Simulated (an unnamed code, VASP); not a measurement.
# SnS2 (Berndtite-2T): VASP beside the unnamed code, part 2 of 2

Aim: how closely do two programs agree when they are given the same cell, functional and k mesh? The cell is taken from a series of runs on this material, whose earlier steps may have relaxed, scaled, displaced or heated it; both programs get it as it stands.

VASP 6.6.1 and the unnamed code.

So far: The starting structure; VASP: zone-centre phonons, PBE with D3(BJ).

## Step 3: unnamed code: zone-centre phonons, PBE with D3(BJ)

Level of this step: the unnamed code beside VASP: Kohn-Sham DFT, plane waves, PBE with D3(BJ) (unnamed code).

The unnamed code runs on its PAW soft_1 files.

The same cell, functional and mesh now go to the unnamed code, which takes its cutoff from its data sets.

File input.yaml:

```yaml
crystal:
  lattice:
    - [3.6727294247, 0.0, 0.0]
    - [-1.8363647124, 3.180676983, 0.0]
    - [0.0, 0.0, 5.7485823737]
  atoms:
    - { symbol: S, position: [0.3333333337, 0.6666666663, 0.2566787032] }
    - { symbol: S, position: [0.6666666663, 0.3333333337, 0.7433212968] }
    - { symbol: Sn, position: [0.0, 0.0, 0.0] }
kpoints:
  mp_grid: { grid: [12, 12, 8] }
hamiltonian:
  xc: pbe
  dispersion: d3bj
  pseudopotentials: { kind: paw, paw: { folder: soft_1 } }
scf:
  occupations: { method: fixed }
output:
  eigenvalues: true
phonons:
  method: dfpt
  dielectric: true
  rigid_motions: translations
```

Command:

```console
dft run input.yaml --threads 4 --pin off --max-ram 10240MiB --backend cpu --events-out ev --progress --plain --runs-dir out
```

Numbers of over 12 decimals in the logs are rounded to 6 here.

Log:

```text
Engine: dft, aarch64-unknown-linux-gnu
Pseudopotentials: kind: paw
Pseudopotential: S, paw, valence charge 6, recommended cutoff 420 eV (normal), soft_1/S.paw
Pseudopotential: Sn, paw, valence charge 14, recommended cutoff 420 eV (normal), soft_1/Sn.paw
Functional definition: PBE
  parameter kappa = 0.804
  parameter beta = 0.066725
  exchange = pbe_x(kappa = kappa, mu = beta*pi^2/3)
  correlation = pbe_c(beta = beta)
Crystal: 3 atoms, lattice volume = 67.154 Å³
Basis set: ecut = 420 eV, 1315 PW (Γ), exchange–correlation on 50×50×80 points (8 copies of the dense FFT grid, shifted against one another)
Bands: 17, of which v1, the nominal top of the filled ones, is band 13 counted from 1 (12 counted from 0)
Symmetry: 12 space group operations
k-points: 320 of 1152 (irreducible under 2 space group operations, time reversal used)
Non-local potential: S, projectors of the file, l = 0: 2, l = 1: 2, l = 2: 1
Non-local potential: Sn, projectors of the file, l = 0: 2, l = 1: 2, l = 2: 2, l = 3: 1
PAW form: soft (Blöchl's): semilocal exchange-correlation on the pseudo side does not see the compensation charge
PAW one-centre angular grid: S, 110 points (default); XC on 64 Gauss nodes
PAW one-centre angular grid: Sn, 590 points (default); XC on 64 Gauss nodes
Initial density: superposition of atomic densities (chi_scale 0.1, normalization cell, long waves kept (reshape's long-wave potential 0.07 eV rms))
Initial wavefunctions: pseudopotential atomic-orbital guess
Functional: x = pbe(κ = 0.804, μ = 0.219515), c = pbe(β = 0.066725)
SCF iter   1: F=—  HF=-7830.672593 eV  |F-HF|=—  |Δ(HF+E_count)|=         —  Δρ=3.22e-2  dr2=7.97e-1  ethr=3.10e-3  ⟨swp⟩=5.0  Hψ=26801  notcnv=0  defer=595
preconditioner: auto → Resta (q_TF=auto, 2.329 Å⁻¹)  ε∞=3.0  [insulator: Δε(μ)=1.329 eV  Ē_g=16.160 eV  n_scr=22 (ndim 8)  ℏωp=23.1 eV  f_vac=0.002  ε∞_Penn≈3.0]
SCF iter   2: F=—  HF=-7830.496950 eV  |F-HF|=—  |Δ(HF+E_count)|=   1.76e-1  Δρ=1.69e-2  dr2=1.82e-1  ethr=3.07e-3  ⟨swp⟩=2.0  Hψ=8490  notcnv=0  defer=553
SCF iter   3: F=—  HF=-7830.474919 eV  |F-HF|=—  |Δ(HF+E_count)|=   2.20e-2  Δρ=3.10e-3  dr2=5.18e-3  ethr=7.01e-4  ⟨swp⟩=2.0  Hψ=7705  notcnv=0  defer=634
SCF iter   4: F=—  HF=-7830.477192 eV  |F-HF|=—  |Δ(HF+E_count)|=   2.27e-3  Δρ=8.68e-4  dr2=1.00e-3  ethr=1.99e-5  ⟨swp⟩=3.5  Hψ=11280  notcnv=0  defer=635
SCF iter   5: F=—  HF=-7830.476939 eV  |F-HF|=—  |Δ(HF+E_count)|=   2.53e-4  Δρ=2.66e-4  dr2=7.53e-5  ethr=3.86e-6  ⟨swp⟩=3.0  Hψ=9813  notcnv=0  defer=635
SCF iter   6: F=—  HF=-7830.477008 eV  |F-HF|=—  |Δ(HF+E_count)|=   6.93e-5  Δρ=1.24e-4  dr2=2.20e-5  ethr=2.90e-7  ⟨swp⟩=2.5  Hψ=9311  notcnv=0  defer=635
SCF iter   7: F=—  HF=-7830.477004 eV  |F-HF|=—  |Δ(HF+E_count)|=   4.25e-6  Δρ=3.22e-5  dr2=9.46e-7  ethr=8.45e-8  ⟨swp⟩=2.0  Hψ=7056  notcnv=0  defer=174
SCF iter   8: F=—  HF=-7830.477004 eV  |F-HF|=—  |Δ(HF+E_count)|=   3.74e-7  Δρ=5.68e-6  dr2=2.35e-8  ethr=3.64e-9  ⟨swp⟩=2.7  Hψ=10380  notcnv=0  defer=13
SCF iter   9: F=—  HF=-7830.477004 eV  |F-HF|=—  |Δ(HF+E_count)|=   7.77e-8  Δρ=1.29e-6  dr2=1.69e-9  ethr=9.05e-11  ⟨swp⟩=2.7  Hψ=10144  notcnv=0  defer=13
SCF iter  10: F=-7830.477004 eV  HF=-7830.477004 eV  |F-HF|=7.64e-11  |Δ(HF+E_count)|=   4.94e-9  Δρ=2.16e-7  dr2=5.00e-11  ethr=1.00e-12  ⟨swp⟩=9.6  Hψ=43864  notcnv=0
SCF 1 converged in 10 iterations: F = -7830.477004 eV  dr2 = 5.00e-11
  greatest PAW one-centre occupation: 0.993 electrons in one spin orbital (limit 2), on the Sn atom at site 2 (counted from 0), in its partial waves of l = 2
DFPT response loops at Γ: preconditioner auto → Resta (q_TF=auto, 2.329 Å⁻¹)  ε∞=7.1 (no band partly filled); β = 1.00, the filter's whole step (`scf.mixing.beta` (0.50) is not read by the response loops at its default; to damp them type it under 1.00, their step now; it binds the ground state too); Broyden in place of MSR1
── the response to a field inside a basis, on 12×12×8 k-points: an SCF that follows is theirs, and a resumed run solves both again ──
Bands: 14, of which v1, the nominal top of the filled ones, is band 13 counted from 1 (12 counted from 0)
k-points: 312 of 1152 (irreducible under 4 space group operations)
Initial density: handed on by an earlier stage of this run
Initial wavefunctions: pseudopotential atomic-orbital guess (no wavefunctions were taken with the density)
Eigensolver: Dense (312 Hₖ)
SCF iter   1: F=—  HF=-7830.467913 eV  |F-HF|=—  |Δ(HF+E_count)|=         —  Δρ=1.03e-4  dr2=1.17e-6  ethr=1.00e-1
preconditioner: auto → Resta (q_TF=auto, 2.329 Å⁻¹)  ε∞=4.0  [insulator: Δε(μ)=1.195 eV  Ē_g=13.389 eV  n_scr=22 (ndim 8)  ℏωp=23.1 eV  f_vac=0.016  ε∞_Penn≈4.0]
SCF iter   2: F=—  HF=-7830.467916 eV  |F-HF|=—  |Δ(HF+E_count)|=   3.08e-6  Δρ=5.49e-5  dr2=3.78e-7  ethr=4.52e-9
SCF iter   3: F=-7830.467917 eV  HF=-7830.467917 eV  |F-HF|=9.52e-9  |Δ(HF+E_count)|=   1.27e-6  Δρ=6.88e-6  dr2=1.61e-8  ethr=1.45e-9
SCF 1 converged in 3 iterations: F = -7830.467917 eV  dr2 = 1.61e-8
DFPT response loops at Γ: mixed as the last ones told, above
SCF converged after 10 iterations
Free energy (F): -7830.477004 eV
Harris-Foulkes:  -7830.477004 eV  (|F-HF|=7.64e-11)
Internal energy: -7830.477004 eV  (E = F + TS)
E sigma→0 (E₀):  -7830.477004 eV
Fermi energy:    6.890497 eV
--- Per-component energies (eV) ---
  E_band       = -113.376577
  E_kinetic    = 379.270678
  E_local      = -1682.723606  (includes V_loc(G=0)·N_el)
  E_nonlocal   = 214.469848
  E_hartree    = 783.204662
  E_xc         = -302.513871
  E_vxc        = -244.351851  (∫ρ·V_xc dr)
  E_paw        = -5589.093594  (= ΣΔE_a)
  E_vpaw       = -346.451275  (= ΣTr[D̂ρ^β])
  E_aug_tail   = 0.000294  (compensation charges beyond the density's cutoff)
  E_ewald      = -1632.097708
  E_disp       = -0.993706  (pairwise vdW)
  E_smearing   = -0.000000  (= −TS)
  E_closure    = 0.000000  (closes the sum)
  Σ components = -7830.477004   (vs F -7830.477004, Δ=0.00e0)
--- Band table (eV; the first three rows and the last of 320) ---
  k-point 0: bands = [... 9 lower, 6.0715, 6.2933, 6.2933, 6.8868, 8.5025, 10.3034, 12.1156, 12.1156]
  k-point 1: bands = [... 9 lower, 6.0441, 6.3304, 6.3304, 6.5042, 8.7954, 10.3188, 12.0635, 12.0635]
  k-point 2: bands = [... 9 lower, 5.9975, 5.9975, 6.4008, 6.4008, 9.2765, 10.3534, 11.9431, 11.9431]
  k-point 319: bands = [... 9 lower, 3.1674, 3.9532, 6.2296, 6.3504, 9.5029, 11.9646, 12.5711, 13.3891]
--- Phonons (Γ-DFPT): 4 representative perturbations + reference, on 320 of 1152 k-points (Σ response iterations 12) ---
  k mesh reduced under 2 symmetry operations, with k and −k counted as one. Each operation leaves every solved perturbation unchanged. A smaller set is not considered because the run solves the response to a homogeneous field
  ASR residual: 5.520e-5 → 0.000e0 eV/Å²; symmetrization residual: 6.800e-6 eV/Å²
  pairwise dispersion correction: d3bj (s6 = 1.0, s8 = 0.7875, a1 = 0.4289, a2_bohr = 4.4407), with the weights of each atom's references fixed at the reference crystal's, and the forces and stress that the weights' published response gives there kept as a pressure on the atom's counted neighbours (hamiltonian.dispersion)
  ASR residual per site (eV/Å²): 2.52e-5 2.52e-5 5.52e-5
  Γ frequencies (cm⁻¹): 0.00 0.00 0.00 201.66 201.66 209.66 209.66 307.30 332.14
  ε∞ (high-frequency dielectric tensor):
        8.922125     0.000000    -0.000000
       -0.000000     8.922125     0.000000
       -0.000000     0.000000     7.128256
  ε⁰ (static dielectric tensor: ions relaxed, cell fixed):
       19.578103     0.000000    -0.000000
        0.000000    19.578103     0.000000
       -0.000000     0.000000     7.778103
  ε⁰ − ε∞ (ionic part):
       10.655978     0.000000    -0.000000
        0.000000    10.655978     0.000000
       -0.000000     0.000000     0.649846
  softest optical mode at Γ: 201.66 cm⁻¹; the repairs (sum rule, projections) moved no ω² at Γ by more than (0.86 cm⁻¹)²
  Born effective charges Z* (e; rows j = field, columns β = displacement):
    site 0:
        -2.48096   -0.00000    0.00000
         0.00000   -2.48096   -0.00000
         0.00000   -0.00000   -1.00912
    site 1:
        -2.48096   -0.00000    0.00000
         0.00000   -2.48096   -0.00000
         0.00000   -0.00000   -1.00912
    site 2:
         4.96192    0.00000   -0.00000
        -0.00000    4.96192    0.00000
        -0.00000    0.00000    2.01823
  Z* charge neutrality: 8.959e-4 e pre-enforcement
  solved inside a basis spanned on kpoints, on 12×12×8 k-points, its susceptibility summed on 20×20×12: ε∞ is read to err by 4.5e-2, Z* by 3.0e-2 e (field_mesh: kpoints solves on kpoints); Z* is corrected for what the basis lacks
  optical modes at Γ without the LO–TO term, one row a degenerate level:
      ω (cm⁻¹)  modes    IR ((D/Å)²/amu)
        201.66      2            27.2872
        209.66      2             0.0000
        307.30      1             0.0000
        332.14      1             2.2572
  optical modes at Γ + LO–TO along q̂ = [1.0000, 0.0000, 0.0000]:
      ω (cm⁻¹)  modes    IR ((D/Å)²/amu)
        201.66      1            13.6436
        209.66      2             0.0000
[...]
optical modes at Γ + LO–TO along q̂ = [0.0000, 1.0000, 0.0000]:
      ω (cm⁻¹)  modes    IR ((D/Å)²/amu)
[...]
209.66      2             0.0000
        298.72      1            13.6436
        307.30      1             0.0000
        332.14      1             2.2572
  optical modes at Γ + LO–TO along q̂ = [0.0000, 0.0000, 1.0000]:
      ω (cm⁻¹)  modes    IR ((D/Å)²/amu)
        201.66      2            27.2872
        209.66      2             0.0000
        307.30      1             0.0000
        346.95      1             2.2572
```

Run time: 2.1 min. Hardware: 4 threads of Arm Neoverse V2, shared host; peak memory 1.6 GiB.

## Step 4: Comparison

Known differences besides the potentials themselves: fixed occupations in the unnamed code, narrow Gaussian smearing in VASP; the cutoff is 420 eV in the unnamed code and 500 eV in VASP; the unnamed code takes the dispersion share of the force constants at frozen C6 weights, VASP differentiates the full forces; VASP uses finite displacements, the unnamed code perturbation theory. Total energies have different zeros and are not compared.

The two programs side by side:

```tsv
quantity	unnamed code	VASP	difference
optical mode 1 to 2 (cm⁻¹)	201.7	200.2	+0.71 %
optical mode 3 to 4 (cm⁻¹)	209.7	208.5	+0.54 %
optical mode 5 (cm⁻¹)	307.3	307.5	-0.07 %
optical mode 6 (cm⁻¹)	332.1	332.4	-0.07 %
```

Modes are paired by rising frequency, not by their patterns, so a pair may set unlike modes beside each other; they are those without the splitting of longitudinal modes.

## Step 5: What came out

| Property | Result |
| --- | --- |
| r.m.s. difference of the optical zone-centre modes, each program's sorted by frequency (zone-centre phonons, PBE with D3(BJ)) | 1.1 cm⁻¹ |
| difference in optical mode 1 to 2 (zone-centre phonons, PBE with D3(BJ)) | +0.7 % |

The r.m.s. difference of the optical zone-centre modes, each program's sorted by frequency is 1.1 cm⁻¹ (zone-centre phonons, PBE with D3(BJ)). Among the rows given in per cent, the largest difference of the zone-centre phonons, PBE with D3(BJ) pair is in optical mode 1 to 2, +0.7 %. Such differences can come from data sets, numerical settings and the points named under the comparisons, not from the functional's error against experiment.

[Lines on the potential files, build, host, timing and source positions are cut from VASP's logs without a mark.]

[Logs are printed without paths, hosts, clocks, repeated set-up lines and the standing remarks that a program may print on its own settings, such as how far it seeks lower states.]

[Hosts, paths, dates, database ids (printed as entryN), source tags and the programs' standing remarks are cut or masked in the printed files.]

[VASP runs that did not converge can be left out without a line of their own.]
